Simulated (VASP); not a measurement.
# Sn2PdAu (P-3m1) in VASP: single point with PBEsol

Aim: the single point of Sn2PdAu with PBEsol.

All numbers are computed with VASP 6.6.1; they aren't measurements. Logs are shortened: lines on timing, memory, paths and dates and some standing lists are left out, and cuts for length are marked.

## Step 1: The cell of the first run

It takes space group P-3m1 (No. 164, trigonal). Conventional cell: a = 4.163 Å, b = 4.163 Å, c = 5.698 Å, α = 90.00°, β = 90.00°, γ = 120.00°. Within 3.7 Å of Sn (site symmetry 3m) lie 3 Pd at 2.75 Å and 3 Au at 2.84 Å and 3 Sn at 3.60 Å. Within 3.6 Å of Pd (site symmetry -3m) lie 6 Sn at 2.75 Å and 2 Au at 2.85 Å. Within 3.7 Å of Au (site symmetry -3m) lie 6 Sn at 2.84 Å and 2 Pd at 2.85 Å.

## Step 2: Single point, PBEsol

Contents of INCAR:

```
  ALGO = Normal
  EDIFF = 1E-6
  ENCUT = 500
  GGA = PS
  GGA_COMPAT = F
  ISIF = 2
  ISMEAR = 1
  LASPH = T
  LCHARG = F
  LREAL = F
  LWAVE = F
  NBANDS = 32
  NELM = 120
  PREC = Accurate
  SIGMA = 0.1
```

Contents of KPOINTS:

```
k-points
0
Gamma
  7 7 5
```

Contents of POSCAR:

```
Sn2PdAu
1.0
    4.1630180000      0.0000000000      0.0000000000
   -2.0815090000      3.6052790000      0.0000000000
    0.0000000000      0.0000000000      5.6982970000
Sn Pd Au
2 1 1
Direct
    0.3333333333      0.6666666667      0.2354700000
    0.6666666667      0.3333333333      0.7645300000
    0.0000000000      0.0000000000      0.0000000000
    0.0000000000      0.0000000000      0.5000000000
```

Potentials or basis: VASP PAW PBE potentials, release 64 (Sn_d, Pd, Au).

Launch:

```sh
$ cat potpaw_PBE.64/Sn_d/POTCAR potpaw_PBE.64/Pd/POTCAR potpaw_PBE.64/Au/POTCAR > POTCAR
$ mpirun -np 1 vasp_std > vasp.out
```

OUTCAR:

```text
EDIFF = 1E-6
   ENCUT = 500
   GGA = PS
   ISIF = 2
   ISMEAR = 1
   LASPH = T
   LREAL = F
   NELM = 120
   PREC = Accurate

 ion  position               nearest neighbor table
   1  0.333  0.667  0.235-   3 2.75   3 2.75   3 2.75   4 2.84   4 2.84   4 2.84   2 3.60   2 3.60
                             2 3.60
   2  0.667  0.333  0.765-   3 2.75   3 2.75   3 2.75   4 2.84   4 2.84   4 2.84   1 3.60   1 3.60
                             1 3.60
   3  0.000  0.000  0.000-   1 2.75   2 2.75   2 2.75   1 2.75   2 2.75   1 2.75   4 2.85   4 2.85

   4  0.000  0.000  0.500-   1 2.84   2 2.84   2 2.84   1 2.84   2 2.84   1 2.84   3 2.85   3 2.85

  LATTYP: Found a hexagonal cell.
 ALAT       =     4.1630180000
 C/A-ratio  =     1.3687899019

  Lattice vectors:

 A1 = (   4.1630180000,   0.0000000000,   0.0000000000)
 A2 = (  -2.0815090000,   3.6052790000,   0.0000000000)
 A3 = (   0.0000000000,   0.0000000000,   5.6982970000)

Analysis of symmetry for initial positions (statically):
=====================================================================
 Subroutine PRICEL returns:
 Original cell was already a primitive cell.

 Routine SETGRP: Setting up the symmetry group for a
 hexagonal supercell.

 Subroutine GETGRP returns: Found 12 space group operations
 (whereof 12 operations were pure point group operations)
 out of a pool of 24 trial point group operations.

The static configuration has the point symmetry D_3d.

Analysis of symmetry for dynamics (positions and initial velocities):
=====================================================================
 Subroutine PRICEL returns:
 Original cell was already a primitive cell.

 Routine SETGRP: Setting up the symmetry group for a
 hexagonal supercell.

 Subroutine GETGRP returns: Found 12 space group operations
 (whereof 12 operations were pure point group operations)
 out of a pool of 24 trial point group operations.

The dynamic configuration has the point symmetry D_3d.

 Subroutine INISYM returns: Found 12 space group operations
 (whereof 12 operations are pure point group operations),
 and found     1 'primitive' translations

----------------------------------------------------------------------------------------

                                     Primitive cell

  volume of cell :      85.5248

  direct lattice vectors                    reciprocal lattice vectors
     4.163018000  0.000000000  0.000000000     0.240210347  0.138685522  0.000000000
    -2.081509000  3.605279000  0.000000000     0.000000000  0.277371044  0.000000000
     0.000000000  0.000000000  5.698297000     0.000000000  0.000000000  0.175491028

  length of vectors
     4.163018000  4.163017702  5.698297000     0.277371024  0.277371044  0.175491028

  position of ions in fractional coordinates (direct lattice)
     0.333333333  0.666666667  0.235470000
     0.666666667  0.333333333  0.764530000
     0.000000000  0.000000000  0.000000000
     0.000000000  0.000000000  0.500000000

  ion indices of the primitive-cell ions
   primitive index   ion index
                 1           1
                 2           2
                 3           3
                 4           4

----------------------------------------------------------------------------------------

 KPOINTS: k-points

Automatic generation of k-mesh.
 Grid dimensions read from file:
 generate k-points for:    7    7    5

 Generating k-lattice:

  Cartesian coordinates                     Fractional coordinates (reciprocal lattice)
     0.034315764  0.019812217  0.000000000     0.142857143  0.000000000  0.000000000
     0.000000000  0.039624435  0.000000000     0.000000000  0.142857143  0.000000000
     0.000000000  0.000000000  0.035098206     0.000000000  0.000000000  0.200000000

  Length of vectors
     0.039624432  0.039624435  0.035098206

  Shift w.r.t. Gamma in fractional coordinates (k-lattice)
     0.000000000  0.000000000  0.000000000

 Subroutine IBZKPT returns following result:
 ===========================================

 Found     32 irreducible k-points:

 Following reciprocal coordinates:
            Coordinates               Weight
  0.000000  0.000000  0.000000      1.000000
  0.142857  0.000000  0.000000      6.000000
  0.285714  0.000000  0.000000      6.000000
  0.428571 -0.000000  0.000000      6.000000
  0.142857  0.142857  0.000000      6.000000
  0.285714  0.142857  0.000000     12.000000
[... 16 lines left out ...]
  0.000000  0.142857  0.400000      6.000000
  0.285714  0.000000  0.400000      6.000000
 [... further k-points ...]
   k-points           NKPTS =     32   k-points in BZ     NKDIM =     32   number of bands    NBANDS=     32
   number of dos      NEDOS =    301   number of ions     NIONS =      4
   total plane-waves  NPLWV =  37800
   dimension x,y,z NGX =    30 NGY =   30 NGZ =   42
   dimension x,y,z NGXF=    60 NGYF=   60 NGZF=   84
   ions per type =               2   1   1
   NGX,Y,Z   is equivalent  to a cutoff of  11.98, 11.98, 12.25 a.u.
   NGXF,Y,Z  is equivalent  to a cutoff of  23.96, 23.96, 24.51 a.u.
 SYSTEM =  unknown system
   PREC   = accura    normal or accurate (medium, high low for compatibility)
   ISTART =      0    job   : 0-new  1-cont  2-samecut
   ICHARG =      2    charge: 1-file 2-atom 10-const
   ISPIN  =      1    spin polarized calculation?
   LNONCOLLINEAR =      F non collinear calculations
   LSORBIT =      F    spin-orbit coupling
   LASPH  =      T    aspherical Exc in radial PAW
   ENCUT  =  500.0 eV  36.75 Ry    6.06 a.u.   7.59  7.59 10.39*2*pi/ulx,y,z
   NELM   =    120;   NELMIN=  2; NELMDL= -5     # of ELM steps
   EDIFF  = 0.1E-05   stopping-criterion for ELM
   LREAL  =      F    real-space projection
   EDIFFG = 0.1E-04   stopping-criterion for IOM
   NSW    =      0    number of steps for IOM
   IBRION =     -1    ionic relax: 0-MD 1-quasi-New 2-CG
   NFREE  =      0    steps in history (QN), initial steepest desc. (CG)
   ISIF   =      2    stress and relaxation
   ISYM   =      2    0-nonsym 1-usesym 2-fastsym
   POTIM  = 0.5000    time-step for ionic-motion
   TEBEG  =    0.0;   TEEND  =   0.0 temperature during run
   PSTRESS=    0.0 pullay stress
   NELECT =      49.0000    total number of electrons
   NUPDOWN=      -1.0000    fix difference up-down
   EMIN   =  10.00;   EMAX   =-10.00  energy-range for DOS
   EFERMI =   0.00;   METHOD = LEGACY
   ISMEAR =     1;   SIGMA  =   0.10  broadening in eV -4-tet -1-fermi 0-gaus
   EFERMI_NEDOS =   21; number of points for ismear=-14 and -15
   IALGO  =     38    algorithm
   IMIX   =      4    mixing-type and parameters
     AMIX     =   0.40;   BMIX     =  1.00
     AMIX_MAG =   1.60;   BMIX_MAG =  1.00
  volume/ion in A,a.u.               =      21.38       144.29
  Fermi-wavevector in a.u.,A,eV,Ry     =   1.359699  2.569459 25.154197  1.848781
  Thomas-Fermi vector in A             =   2.486425
   LORBIT       =      0    0 simple, 1 ext, 2 COOP (PROOUT), +10 PAW based schemes
   GGA     = PS    functional components
   LHFCALC =     F    Hartree Fock is set to
   AEXX    =    0.0000 exact exchange contribution
   IVDW    =     0    specifies the selected vdW correction
   LEPSILON=     F    determine dielectric tensor
   LRPA    =     F    only Hartree local field effects (RPA)
 non-spin polarized calculation
 Methfessel and Paxton  Order N= 1 SIGMA  =   0.10
  energy-cutoff  :      500.00
  volume of cell :       85.52
 maximum number of plane-waves:      2186
   NGX = 15   NGY = 15   NGZ = 21

 number of electron      49.0000014 magnetization

 Free energy of the ion-electron system (eV)
  ---------------------------------------------------
  ext. energy  EPLUGINS =         0.00000000
  ---------------------------------------------------
  free energy    TOTEN  =       -19.90354177 eV

  energy without entropy =      -19.90257127  energy(sigma->0) =      -19.90321827

 E-fermi :   8.6030     XC(G=0): -11.4165

 val. band max:        8.5847186110   @ k =   0.1429   0.0000   0.4000
 cond. band min:       8.6237601089   @ k =   0.2857   0.2857   0.2000
 fundamental gap:      0.0390414978
 Fermi energy:         8.6030208971

 k-point     1 :       0.0000    0.0000    0.0000
  band No.  band energies     occupation
      1     -12.7916      2.00000
      2     -12.7916      2.00000
      3     -12.7591      2.00000
      4     -12.7591      2.00000
      5     -12.7537      2.00000
      6     -12.7537      2.00000
[... 24 lines left out ...]
     31      15.1659      0.00000
     32      15.1659      0.00000

 k-point     2 :       0.1429    0.0000    0.0000
  band No.  band energies     occupation
      1     -12.7905      2.00000
      2     -12.7871      2.00000
      3     -12.7615      2.00000
      4     -12.7571      2.00000
      5     -12.7549      2.00000
      6     -12.7505      2.00000
[... 24 lines left out ...]
     31      15.6337      0.00000
     32      15.8277      0.00000

 k-point     3 :       0.2857    0.0000    0.0000
  band No.  band energies     occupation
      1     -12.7881      2.00000
      2     -12.7818      2.00000
      3     -12.7718      2.00000
      4     -12.7535      2.00000
      5     -12.7450      2.00000
      6     -12.7434      2.00000
[... 24 lines left out ...]
     31      14.9530      0.00000
     32      15.1657      0.00000

 k-point     4 :       0.4286   -0.0000    0.0000
  band No.  band energies     occupation
      1     -12.7864      2.00000
      2     -12.7862      2.00000
      3     -12.7799      2.00000
      4     -12.7481      2.00000
      5     -12.7382      2.00000
      6     -12.7380      2.00000
[... 654 lines left out ...]
     31      15.4091      0.00000
     32      16.2113      0.00000

 k-point    23 :       0.0000    0.1429    0.4000
  band No.  band energies     occupation
      1     -12.7813      2.00000
      2     -12.7774      2.00000
      3     -12.7699      2.00000
      4     -12.7635      2.00000
      5     -12.7467      2.00000
      6     -12.7437      2.00000
[... 24 lines left out ...]
     31      15.3530      0.00000
     32      15.7819      0.00000

 k-point    24 :       0.2857    0.0000    0.4000
  band No.  band energies     occupation
      1     -12.7843      2.00000
      2     -12.7772      2.00000
      3     -12.7690      2.00000
      4     -12.7580      2.00000
      5     -12.7542      2.00000
      6     -12.7436      2.00000
[... 24 lines left out ...]
     31      16.8772      0.00000
     32      17.4921      0.00000

 [... further k-points ...]

------------------------ aborting loop because EDIFF is reached ----------------------------------------

  FORCE on cell =-STRESS in cart. coord.  units (eV):
  Direction    XX          YY          ZZ          XY          YZ          ZX
  --------------------------------------------------------------------------------------
  -------------------------------------------------------------------------------------
  Total       -1.0112084     -1.0112082     -1.7340179      0.0000000      0.0000000      0.0000000
  in kB      -18.9434462    -18.9434426    -32.4841797      0.0000000      0.0000000      0.0000000
  external PRESSURE =     -23.4570228 kB  Pullay stress =       0.0000000 kB

 VOLUME and BASIS-vectors are now :
 -----------------------------------------------------------------------------
  energy-cutoff  :      500.00
  volume of cell :       85.52
      direct lattice vectors                 reciprocal lattice vectors
     4.163018000  0.000000000  0.000000000     0.240210347  0.138685522  0.000000000
    -2.081509000  3.605279000  0.000000000     0.000000000  0.277371044  0.000000000
     0.000000000  0.000000000  5.698297000     0.000000000  0.000000000  0.175491028

 POSITION                                       TOTAL-FORCE (eV/Angst)
 -----------------------------------------------------------------------------------
     -0.00000      2.40352      1.34178         0.000000     -0.000000     -0.011855
      2.08151      1.20176      4.35652        -0.000000      0.000000      0.011855
      0.00000      0.00000      0.00000         0.000000      0.000000      0.000000
      0.00000      0.00000      2.84915         0.000000      0.000000      0.000000
 -----------------------------------------------------------------------------------
    total drift:                                0.000000     -0.000000     -0.000000

  FREE ENERGIE OF THE ION-ELECTRON SYSTEM (eV)
  ---------------------------------------------------
  free  energy   TOTEN  =       -19.9035417747 eV

  energy  without entropy=      -19.9025712678  energy(sigma->0) =      -19.90321827
```

Run time: 73 s. Hardware: 1 thread of Intel Xeon 8481C, shared host; peak memory 0.24 GiB.

Results:

```yaml
Free_energy: -19.9035 eV
Pressure: -2.3 GPa
Largest_force: 0.012 eV/Å
Band_gap_on_the_k_mesh: zero (an odd number of electrons rules out a gap without spin polarisation)
```

Forces on the atoms (eV/Å):
```
Sn   0.000  0.000 -0.012
Sn   0.000  0.000  0.012
Pd   0.000  0.000  0.000
Au   0.000  0.000  0.000
```

Levels at points of the mesh, in eV from the Fermi level:
```tsv
k point	band 21	band 22	band 23	band 24	band 25	band 26	band 27	band 28
(0.00, 0.00, 0.00)	-2.68	-2.68	-0.41	1.81	1.81	3.79	4.21	4.21
```

Caveat: the PAW data sets were made with another functional, which shifts forces and pressure a little; spin-orbit coupling is left out, which moves the levels of the heavy elements.

The gap in the log of VASP goes by the Fermi energy; the results here count the filled bands.